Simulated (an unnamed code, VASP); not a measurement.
# MoSe2 in two plane-wave programs, part 2 of 2

Aim: how closely do two programs agree when they are given the same cell, functional and k mesh? The structure shown comes from an earlier run, which isn't shown and may have moved the atoms alone.

VASP 6.6.1 and the unnamed code.

So far: Starting point; the unnamed code: elastic constants, PBEsol.

## 3. VASP: elastic constants, PBEsol

Level of this step: PBEsol, no spin polarisation; plane waves and PAW (Mo_sv, Se) (VASP).

The same cell, functional, mesh and smearing now go to VASP, with its own data sets.

Lines of VASP's logs that name or quote its potential files are left out.

File INCAR:

```
SYSTEM = MoSe2
PREC = Accurate
ENCUT = 500
EDIFF = 1E-08
NELM = 120
ISMEAR = 0
SIGMA = 0.02
LREAL = .FALSE.
ALGO = Normal
GGA = PS
NBANDS = 32
LASPH = .TRUE.
LORBIT = 11
LWAVE = .FALSE.
LCHARG = .FALSE.
ISIF = 3
IBRION = 6
NFREE = 2
POTIM = 0.015
NSW = 1
GGA_COMPAT = .FALSE.
EFERMI = MIDGAP
KPAR = 2
```

File POSCAR:

```
MoSe2
1.0
    3.2692864356      0.0000000000      0.0000000000
   -1.6346432178      2.8312851055      0.0000000000
    0.0000000000      0.0000000000     13.1239454195
Mo Se
2 4
Direct
    0.3333333333      0.6666666667      0.2500000000
    0.6666666667      0.3333333333      0.7500000000
    0.3333333333      0.6666666667      0.6231805581
    0.6666666667      0.3333333333      0.1231805581
    0.3333333333      0.6666666667      0.8768194419
    0.6666666667      0.3333333333      0.3768194419
```

File KPOINTS:

```
Automatic mesh
0
Gamma
9 9 2
0 0 0
```

PAW data sets: Mo_sv and Se (PBE family, release 64).

On the command line:

```console
$ mpirun -np 2 vasp_std
```

Numbers of over 12 decimals in the logs are rounded to 6 here.

What it wrote:

```text
[banner, memory and clock lines left out]
running    2 mpi-ranks, on    1 nodes
 distrk:  each k-point on    1 cores,    2 groups
 distr:  one band on    1 cores,    1 groups

 POSCAR found type information on POSCAR MoSe
 POSCAR found :  2 types and       6 ions
|                                                                             |
|               ----> ADVICE to this user running VASP <----                  |
|                                                                             |
|     You enforced a specific xc type in the INCAR file but a different       |
|     [... a line on the potential file left out ...]
|     I HOPE YOU KNOW WHAT YOU ARE DOING!                                     |
|                                                                             |

 LDA part: xc-table for (Slater+PW92), standard interpolation
 POSCAR, INCAR and KPOINTS ok, starting setup
 FFT: planning ... GRIDC
 FFT: planning ... GRID_SOFT
 FFT: planning ... GRID
 WAVECAR not read
 entering main loop
       N       E                     dE             d eps       ncg     rms          rms(c)
DAV:   1     0.422670333869E+03    0.42267E+03   -0.28289E+04  1736   0.147E+03
DAV:   2    -0.227252432212E+02   -0.44540E+03   -0.43435E+03  1928   0.368E+02
DAV:   3    -0.449540384497E+02   -0.22229E+02   -0.22005E+02  1968   0.720E+01
DAV:   4    -0.453665876125E+02   -0.41255E+00   -0.41125E+00  1872   0.965E+00
DAV:   5    -0.453765317089E+02   -0.99441E-02   -0.99395E-02  2064   0.124E+00    0.272E+01
DAV:   6    -0.439927406299E+02    0.13838E+01   -0.13773E+01  1680   0.200E+01    0.757E+00
DAV:   7    -0.436458267748E+02    0.34691E+00   -0.88539E+00  1688   0.139E+01    0.697E+00
DAV:   8    -0.432644733759E+02    0.38135E+00   -0.14310E+00  1808   0.632E+00    0.178E+00
DAV:   9    -0.432666702030E+02   -0.21968E-02   -0.13260E-01  1952   0.174E+00    0.101E+00
DAV:  10    -0.432619450323E+02    0.47252E-02   -0.27336E-02  1848   0.992E-01    0.130E-01
DAV:  11    -0.432621018212E+02   -0.15679E-03   -0.10140E-03  1960   0.165E-01    0.597E-02
DAV:  12    -0.432620718613E+02    0.29960E-04   -0.25150E-04  1880   0.885E-02    0.175E-02
DAV:  13    -0.432620797684E+02   -0.79071E-05   -0.36700E-05  1880   0.307E-02    0.139E-02
DAV:  14    -0.432620800212E+02   -0.25279E-06   -0.63861E-06  1984   0.127E-02    0.174E-03
DAV:  15    -0.432620801062E+02   -0.84965E-07   -0.32424E-07  1920   0.291E-03    0.313E-03
DAV:  16    -0.432620801009E+02    0.53160E-08   -0.11743E-07  1824   0.196E-03    0.448E-04
DAV:  17    -0.432620801021E+02   -0.12351E-08   -0.12057E-08  1344   0.482E-04
   1 F= -.43262080E+02 E0= -.43262080E+02  d E =0.000000E+00
[... from here on, the cycles between the ionic steps are left out ...]
   2 F= -.43247398E+02 E0= -.43247398E+02  d E =0.000000E+00
  14 F= -.43260049E+02 E0= -.43260049E+02  d E =0.000000E+00
  15 F= -.43260049E+02 E0= -.43260049E+02  d E =0.000000E+00
  16 F= -.43259003E+02 E0= -.43259003E+02  d E =0.000000E+00
  17 F= -.43259003E+02 E0= -.43259003E+02  d E =0.000000E+00
  18 F= -.43261111E+02 E0= -.43261111E+02  d E =0.000000E+00
  19 F= -.43261111E+02 E0= -.43261111E+02  d E =0.000000E+00
  20 F= -.43259639E+02 E0= -.43259639E+02  d E =0.000000E+00
 Finite differences progress:
  Degree of freedom:  10/ 10
  Displacement:        1/  2
  Total:              19/ 20
 bond charge predicted
       N       E                     dE             d eps       ncg     rms          rms(c)
DAV:   1    -0.432592987661E+02    0.34063E-03   -0.80594E-01  1552   0.309E+00    0.515E-01
DAV:   2    -0.432611334601E+02   -0.18347E-02   -0.24267E-02  1912   0.583E-01    0.238E-01
DAV:   3    -0.432610813660E+02    0.52094E-04   -0.40950E-04  1680   0.113E-01    0.132E-01
DAV:   4    -0.432610666260E+02    0.14740E-04   -0.83715E-05  1800   0.493E-02    0.125E-02
DAV:   5    -0.432610654582E+02    0.11678E-05   -0.13045E-05  1936   0.209E-02    0.667E-03
DAV:   6    -0.432610651762E+02    0.28200E-06   -0.38662E-06  1912   0.964E-03    0.404E-03
DAV:   7    -0.432610650622E+02    0.11399E-06   -0.68651E-07  2016   0.445E-03    0.207E-03
DAV:   8    -0.432610650449E+02    0.17330E-07   -0.15949E-07  1752   0.232E-03    0.463E-04
DAV:   9    -0.432610650428E+02    0.20818E-08   -0.23866E-08  1448   0.882E-04
  21 F= -.43261065E+02 E0= -.43261065E+02  d E =0.000000E+00
 Finite differences progress:
  Degree of freedom:  10/ 10
  Displacement:        2/  2
  Total:              20/ 20
```

Hardware: 2 MPI ranks of Intel Xeon Platinum 8488C (Sapphire Rapids), shared host.

Parts of OUTCAR (step 3):

```text
ion  position               nearest neighbor table
   1  0.333  0.667  0.250-   4 2.52   6 2.52   4 2.52   6 2.52   4 2.52   6 2.52
   2  0.667  0.333  0.750-   3 2.52   5 2.52   3 2.52   5 2.52   3 2.52   5 2.52
   3  0.333  0.667  0.623-   2 2.52   2 2.52   2 2.52
   4  0.667  0.333  0.123-   1 2.52   1 2.52   1 2.52
   5  0.333  0.667  0.877-   2 2.52   2 2.52   2 2.52
   6  0.667  0.333  0.377-   1 2.52   1 2.52   1 2.52

  LATTYP: Found a hexagonal cell.
 ALAT       =     3.2692864356
 C/A-ratio  =     4.0143149516

 Subroutine GETGRP returns: Found 24 space group operations
 (whereof 12 operations were pure point group operations)

The static configuration has the point symmetry D_3d.
 The point group associated with its full space group is D_6h.

 Found     24 irreducible k-points:

   k-points           NKPTS =     24   k-points in BZ     NKDIM =     24   number of bands    NBANDS=     32

   dimension x,y,z NGX =    24 NGY =   24 NGZ =   96
   dimension x,y,z NGXF=    48 NGYF=   48 NGZF=  192

   ENCUT  =  500.0 eV  36.75 Ry    6.06 a.u.   5.96  5.96 23.93*2*pi/ulx,y,z

   NELECT =      52.0000    total number of electrons

 k-points in reciprocal lattice and weights: Automatic mesh
   0.00000000  0.00000000  0.00000000       0.006
   0.11111111  0.00000000  0.00000000       0.037
   0.22222222  0.00000000  0.00000000       0.037
   0.33333333  0.00000000  0.00000000       0.037
   0.44444444  0.00000000  0.00000000       0.037
   0.11111111  0.11111111  0.00000000       0.037
   0.22222222  0.11111111  0.00000000       0.074
   0.33333333  0.11111111  0.00000000       0.074
   0.44444444  0.11111111  0.00000000       0.037
[...]
0.33333333  0.22222222  0.50000000       0.074
   0.33333333  0.33333333  0.50000000       0.012

 average (electrostatic) potential at core
       1 -75.3678       2 -75.3659       3 -52.0159       4 -52.0234       5 -52.0140
       6 -52.0253

 E-fermi :   6.6811

 k-point     1 :       0.0000    0.0000    0.0000
  band No.  band energies     occupation
    ...
     22       4.8037      2.00000
     23       4.8037      2.00000
     24       5.0944      2.00000
     25       5.3029      2.00000
     26       6.1882      2.00000
     27       8.8298      0.00000
     28       8.8298      0.00000
     29       8.8868      0.00000
     30       8.8868      0.00000
     31       9.0280      0.00000
    ...

 k-point     2 :       0.1111    0.0000    0.0000
  band No.  band energies     occupation
    ...
     22       4.5308      2.00000
     23       4.7599      2.00000
     24       5.1349      2.00000
     25       5.5754      2.00000
     26       5.9333      2.00000
     27       8.3762      0.00000
     28       8.4345      0.00000
     29       8.5278      0.00000
     30       8.6339      0.00000
     31       8.7458      0.00000
    ...

 k-point     3 :       0.2222    0.0000    0.0000
  band No.  band energies     occupation
    ...
     22       4.3590      2.00000
     23       4.4272      2.00000
     24       5.0390      2.00000
     25       5.1002      2.00000
     26       5.2361      2.00000
     27       7.4947      0.00000
     28       8.2023      0.00000
     29       8.2275      0.00000
     30       8.2767      0.00000
     31       8.4500      0.00000
    ...

 Eigenvectors and eigenvalues of the dynamical matrix
 ----------------------------------------------------

   1 f  =   10.608643 THz    66.656067 2PiTHz  353.866227 cm-1    43.873801 meV
             X         Y         Z           dx          dy          dz
     -0.000000  1.887523  3.280986     0.000000   -0.000000   -0.557913
      1.634643  0.943762  9.842959    -0.000000    0.000000    0.557913
     -0.000000  1.887523  8.178588     0.000000   -0.000000   -0.307191
      1.634643  0.943762  1.616615    -0.000000    0.000000    0.307191
     -0.000000  1.887523 11.507330     0.000000   -0.000000   -0.307191
      1.634643  0.943762  4.945358    -0.000000    0.000000    0.307191

   2 f  =   10.532280 THz    66.176270 2PiTHz  351.319059 cm-1    43.557992 meV
             X         Y         Z           dx          dy          dz
     -0.000000  1.887523  3.280986    -0.000000    0.000000    0.557693
      1.634643  0.943762  9.842959    -0.000000    0.000000    0.557693
     -0.000000  1.887523  8.178588     0.000000   -0.000000   -0.307391
      1.634643  0.943762  1.616615     0.000000   -0.000000   -0.307391
     -0.000000  1.887523 11.507330     0.000000   -0.000000   -0.307391
      1.634643  0.943762  4.945358     0.000000   -0.000000   -0.307391

   3 f  =    8.583943 THz    53.934506 2PiTHz  286.329524 cm-1    35.500321 meV
             X         Y         Z           dx          dy          dz
     -0.000000  1.887523  3.280986    -0.000002   -0.557811    0.000000
      1.634643  0.943762  9.842959    -0.000002   -0.557811    0.000000
     -0.000000  1.887523  8.178588     0.000001    0.307284   -0.000000
      1.634643  0.943762  1.616615     0.000001    0.307284   -0.000000
     -0.000000  1.887523 11.507330     0.000001    0.307284   -0.000000
      1.634643  0.943762  4.945358     0.000001    0.307284   -0.000000

   4 f  =    8.583943 THz    53.934506 2PiTHz  286.329524 cm-1    35.500321 meV
             X         Y         Z           dx          dy          dz
     -0.000000  1.887523  3.280986    -0.557811    0.000002   -0.000000
      1.634643  0.943762  9.842959    -0.557811    0.000002   -0.000000
     -0.000000  1.887523  8.178588     0.307284   -0.000001   -0.000000
      1.634643  0.943762  1.616615     0.307284   -0.000001   -0.000000
     -0.000000  1.887523 11.507330     0.307284   -0.000001    0.000000
      1.634643  0.943762  4.945358     0.307284   -0.000001    0.000000

   5 f  =    8.581701 THz    53.920417 2PiTHz  286.254730 cm-1    35.491047 meV
             X         Y         Z           dx          dy          dz
     -0.000000  1.887523  3.280986    -0.000006   -0.558363   -0.000000
      1.634643  0.943762  9.842959     0.000006    0.558363   -0.000000
     -0.000000  1.887523  8.178588    -0.000003   -0.306783    0.000000
      1.634643  0.943762  1.616615     0.000003    0.306783   -0.000000
     -0.000000  1.887523 11.507330    -0.000003   -0.306783   -0.000000
      1.634643  0.943762  4.945358     0.000003    0.306783   -0.000000

   6 f  =    8.581701 THz    53.920417 2PiTHz  286.254730 cm-1    35.491047 meV
             X         Y         Z           dx          dy          dz
     -0.000000  1.887523  3.280986     0.558363   -0.000006    0.000000
      1.634643  0.943762  9.842959    -0.558363    0.000006    0.000000
     -0.000000  1.887523  8.178588     0.306783   -0.000003    0.000000
      1.634643  0.943762  1.616615    -0.306783    0.000003    0.000000
     -0.000000  1.887523 11.507330     0.306783   -0.000003    0.000000
      1.634643  0.943762  4.945358    -0.306783    0.000003    0.000000

   7 f  =    7.271071 THz    45.685483 2PiTHz  242.536805 cm-1    30.070718 meV
             X         Y         Z           dx          dy          dz
     -0.000000  1.887523  3.280986     0.000000   -0.000000    0.000000
      1.634643  0.943762  9.842959     0.000000   -0.000000    0.000000
     -0.000000  1.887523  8.178588    -0.000000    0.000000   -0.500000
      1.634643  0.943762  1.616615    -0.000000    0.000000   -0.500000
     -0.000000  1.887523 11.507330    -0.000000   -0.000000    0.500000
      1.634643  0.943762  4.945358     0.000000   -0.000000    0.500000

   8 f  =    7.232750 THz    45.444709 2PiTHz  241.258575 cm-1    29.912238 meV
             X         Y         Z           dx          dy          dz
     -0.000000  1.887523  3.280986     0.000000   -0.000000    0.000000
      1.634643  0.943762  9.842959    -0.000000    0.000000    0.000000
     -0.000000  1.887523  8.178588     0.000000   -0.000000    0.500000
      1.634643  0.943762  1.616615    -0.000000    0.000000   -0.500000
     -0.000000  1.887523 11.507330     0.000000    0.000000   -0.500000
      1.634643  0.943762  4.945358     0.000000   -0.000000    0.500000

   9 f  =    5.055796 THz    31.766505 2PiTHz  168.643211 cm-1    20.909084 meV
             X         Y         Z           dx          dy          dz
     -0.000000  1.887523  3.280986    -0.000000    0.000000    0.000000
      1.634643  0.943762  9.842959     0.000000    0.000000    0.000000
     -0.000000  1.887523  8.178588    -0.000009    0.500000    0.000000
      1.634643  0.943762  1.616615    -0.000009    0.500000    0.000000
     -0.000000  1.887523 11.507330     0.000009   -0.500000    0.000000
      1.634643  0.943762  4.945358     0.000009   -0.500000    0.000000

  10 f  =    5.055796 THz    31.766505 2PiTHz  168.643211 cm-1    20.909084 meV
             X         Y         Z           dx          dy          dz
     -0.000000  1.887523  3.280986    -0.000000   -0.000000   -0.000000
      1.634643  0.943762  9.842959     0.000000    0.000000    0.000000
     -0.000000  1.887523  8.178588    -0.500000   -0.000009    0.000000
      1.634643  0.943762  1.616615    -0.500000   -0.000009    0.000000
     -0.000000  1.887523 11.507330     0.500000    0.000009   -0.000000
      1.634643  0.943762  4.945358     0.500000    0.000009   -0.000000

  11 f  =    5.022989 THz    31.560373 2PiTHz  167.548891 cm-1    20.773406 meV
             X         Y         Z           dx          dy          dz
     -0.000000  1.887523  3.280986    -0.000000   -0.000000   -0.000000
      1.634643  0.943762  9.842959     0.000000    0.000000    0.000000
     -0.000000  1.887523  8.178588    -0.000022    0.500000    0.000000
      1.634643  0.943762  1.616615     0.000022   -0.500000   -0.000000
     -0.000000  1.887523 11.507330     0.000022   -0.500000    0.000000
      1.634643  0.943762  4.945358    -0.000022    0.500000   -0.000000

  12 f  =    5.022989 THz    31.560373 2PiTHz  167.548891 cm-1    20.773406 meV
             X         Y         Z           dx          dy          dz
     -0.000000  1.887523  3.280986    -0.000000   -0.000000   -0.000000
      1.634643  0.943762  9.842959    -0.000000    0.000000   -0.000000
     -0.000000  1.887523  8.178588     0.500000    0.000022   -0.000000
      1.634643  0.943762  1.616615    -0.500000   -0.000022    0.000000
     -0.000000  1.887523 11.507330    -0.500000   -0.000022    0.000000
      1.634643  0.943762  4.945358     0.500000    0.000022   -0.000000

  13 f  =    0.957725 THz     6.017563 2PiTHz   31.946263 cm-1     3.960830 meV
             X         Y         Z           dx          dy          dz
     -0.000000  1.887523  3.280986    -0.000000   -0.000000    0.434434
      1.634643  0.943762  9.842959     0.000000    0.000000   -0.434434
     -0.000000  1.887523  8.178588     0.000000    0.000000   -0.394504
      1.634643  0.943762  1.616615    -0.000000   -0.000000    0.394504
     -0.000000  1.887523 11.507330     0.000000    0.000000   -0.394504
      1.634643  0.943762  4.945358    -0.000000   -0.000000    0.394504
    [... 43 further lines ...]
     -0.000000  1.887523 11.507330    -0.035840    0.392800    0.000000
      1.634643  0.943762  4.945358    -0.035840    0.392800    0.000000

 ELASTIC MODULI CONTR FROM IONIC RELAXATION (kBar)
 Direction    XX          YY          ZZ          XY          YZ          ZX
 --------------------------------------------------------------------------------
 XX        -381.4193   -233.3091   -842.9449     -0.0000      0.0000      0.0000
 YY        -233.3091   -381.4193   -842.9449     -0.0000     -0.0000     -0.0000
 ZZ        -842.9449   -842.9449  -2311.7726     -0.0000     -0.0000     -0.0000
 XY          -0.0000     -0.0000     -0.0000    -74.0551     -0.0000     -0.0000
 YZ          -0.0000     -0.0000     -0.0000     -0.0000  -1113.1468     -0.0000
 ZX           0.0000     -0.0000     -0.0000      0.0000     -0.0000  -1113.1451
 --------------------------------------------------------------------------------

 TOTAL ELASTIC MODULI (kBar)
 Direction    XX          YY          ZZ          XY          YZ          ZX
 --------------------------------------------------------------------------------
 XX        1823.0537    406.8962     70.5837     -0.0000      0.0000      0.0000
 YY         406.8962   1823.0537     70.5837     -0.0000     -0.0000     -0.0000
 ZZ          70.5837     70.5837    284.1520     -0.0000     -0.0000     -0.0000
 XY          -0.0000     -0.0000     -0.0000    708.0788     -0.0000     -0.0000
 YZ          -0.0000     -0.0000     -0.0000     -0.0000    134.5760     -0.0000
 ZX           0.0000     -0.0000     -0.0000      0.0000     -0.0000    134.5769
 --------------------------------------------------------------------------------

 total charge
# of ion       s       p       d       tot
------------------------------------------
    1        2.279   6.190   3.975  12.444
    2        2.279   6.190   3.975  12.444
    3        1.480   2.323   0.067   3.869
    4        1.480   2.323   0.067   3.869
    5        1.480   2.323   0.067   3.869
    6        1.480   2.323   0.067   3.869
--------------------------------------------------
tot         10.478  21.671   8.215  40.364

[... 3 further parts left out ...]
```

CONTCAR:

```
MoSe2
   1.00000000000000
     3.2692864356000002    0.0000000000000000    0.0000000000000000
    -1.6346432178000001    2.8312851055000001    0.0000000000000000
     0.0000000000000000    0.0000000000000000   13.1239454195000000
  Mo              Se
     2     4
Direct
     0.3333333332999970    0.6666666667000030    0.2500000000000000
     0.6666666667000030    0.3333333332999970    0.7500000000000000
     0.3333333332999970    0.6666666667000030    0.6220376091223494
     0.6666666667000030    0.3333333332999970    0.1231805581000032
     0.3333333332999970    0.6666666667000030    0.8768194418999968
     0.6666666667000030    0.3333333332999970    0.3768194418999968
```

Levels, forces or a CONTCAR printed for this step are those of its last displaced cell, not of the structure at rest.

## 4. Differences

Known differences besides the potentials themselves: the data sets hold 92 valence electrons in the unnamed code (on its default PAW (the set named soft_2) files) and 52 in VASP; the cutoff is 420 eV in the unnamed code and 500 eV in VASP; the unnamed code makes its cores anew for this functional, VASP keeps those of its PBE data sets; VASP takes each elastic constant from one size of strain, the unnamed code from those that its log lists. Total energies have different zeros and are not compared.

Compared:

```csv
quantity,unnamed code,VASP,difference
C11 (GPa),182.0,182.3,-0.19 %
C22 (GPa),182.0,182.3,-0.19 %
C33 (GPa),28.0,28.4,-1.60 %
C12 (GPa),40.3,40.7,-0.97 %
C13 (GPa),6.9,7.1,-2.16 %
C23 (GPa),6.9,7.1,-2.16 %
C44 (GPa),13.4,13.5,-0.68 %
C55 (GPa),13.4,13.5,-0.68 %
C66 (GPa),70.8,70.8,+0.04 %
```

## 5. Outcome

- difference in C13 (elastic constants, PBEsol): -2.2 %

In words: The difference in C13 is -2.2 % (elastic constants, PBEsol), within the 5 % picked in this series as the mark of a large difference. The data sets hold unlike numbers of valence electrons (92 in the unnamed code and 52 in VASP), so part of the differences may come from the potentials. How closely two codes agree says nothing of how well the functional describes the real material.

[Lines on the potential files, build, host, timing and source positions are cut from VASP's logs without a mark.]

[Logs are printed without paths, hosts, clocks, repeated set-up lines and the standing remarks that a program may print on its own settings, such as how far it seeks lower states.]

[Hosts, paths, dates, database ids (printed as entryN), source tags and the programs' standing remarks are cut or masked in the printed files.]

[VASP runs that did not converge can be left out without a line of their own.]
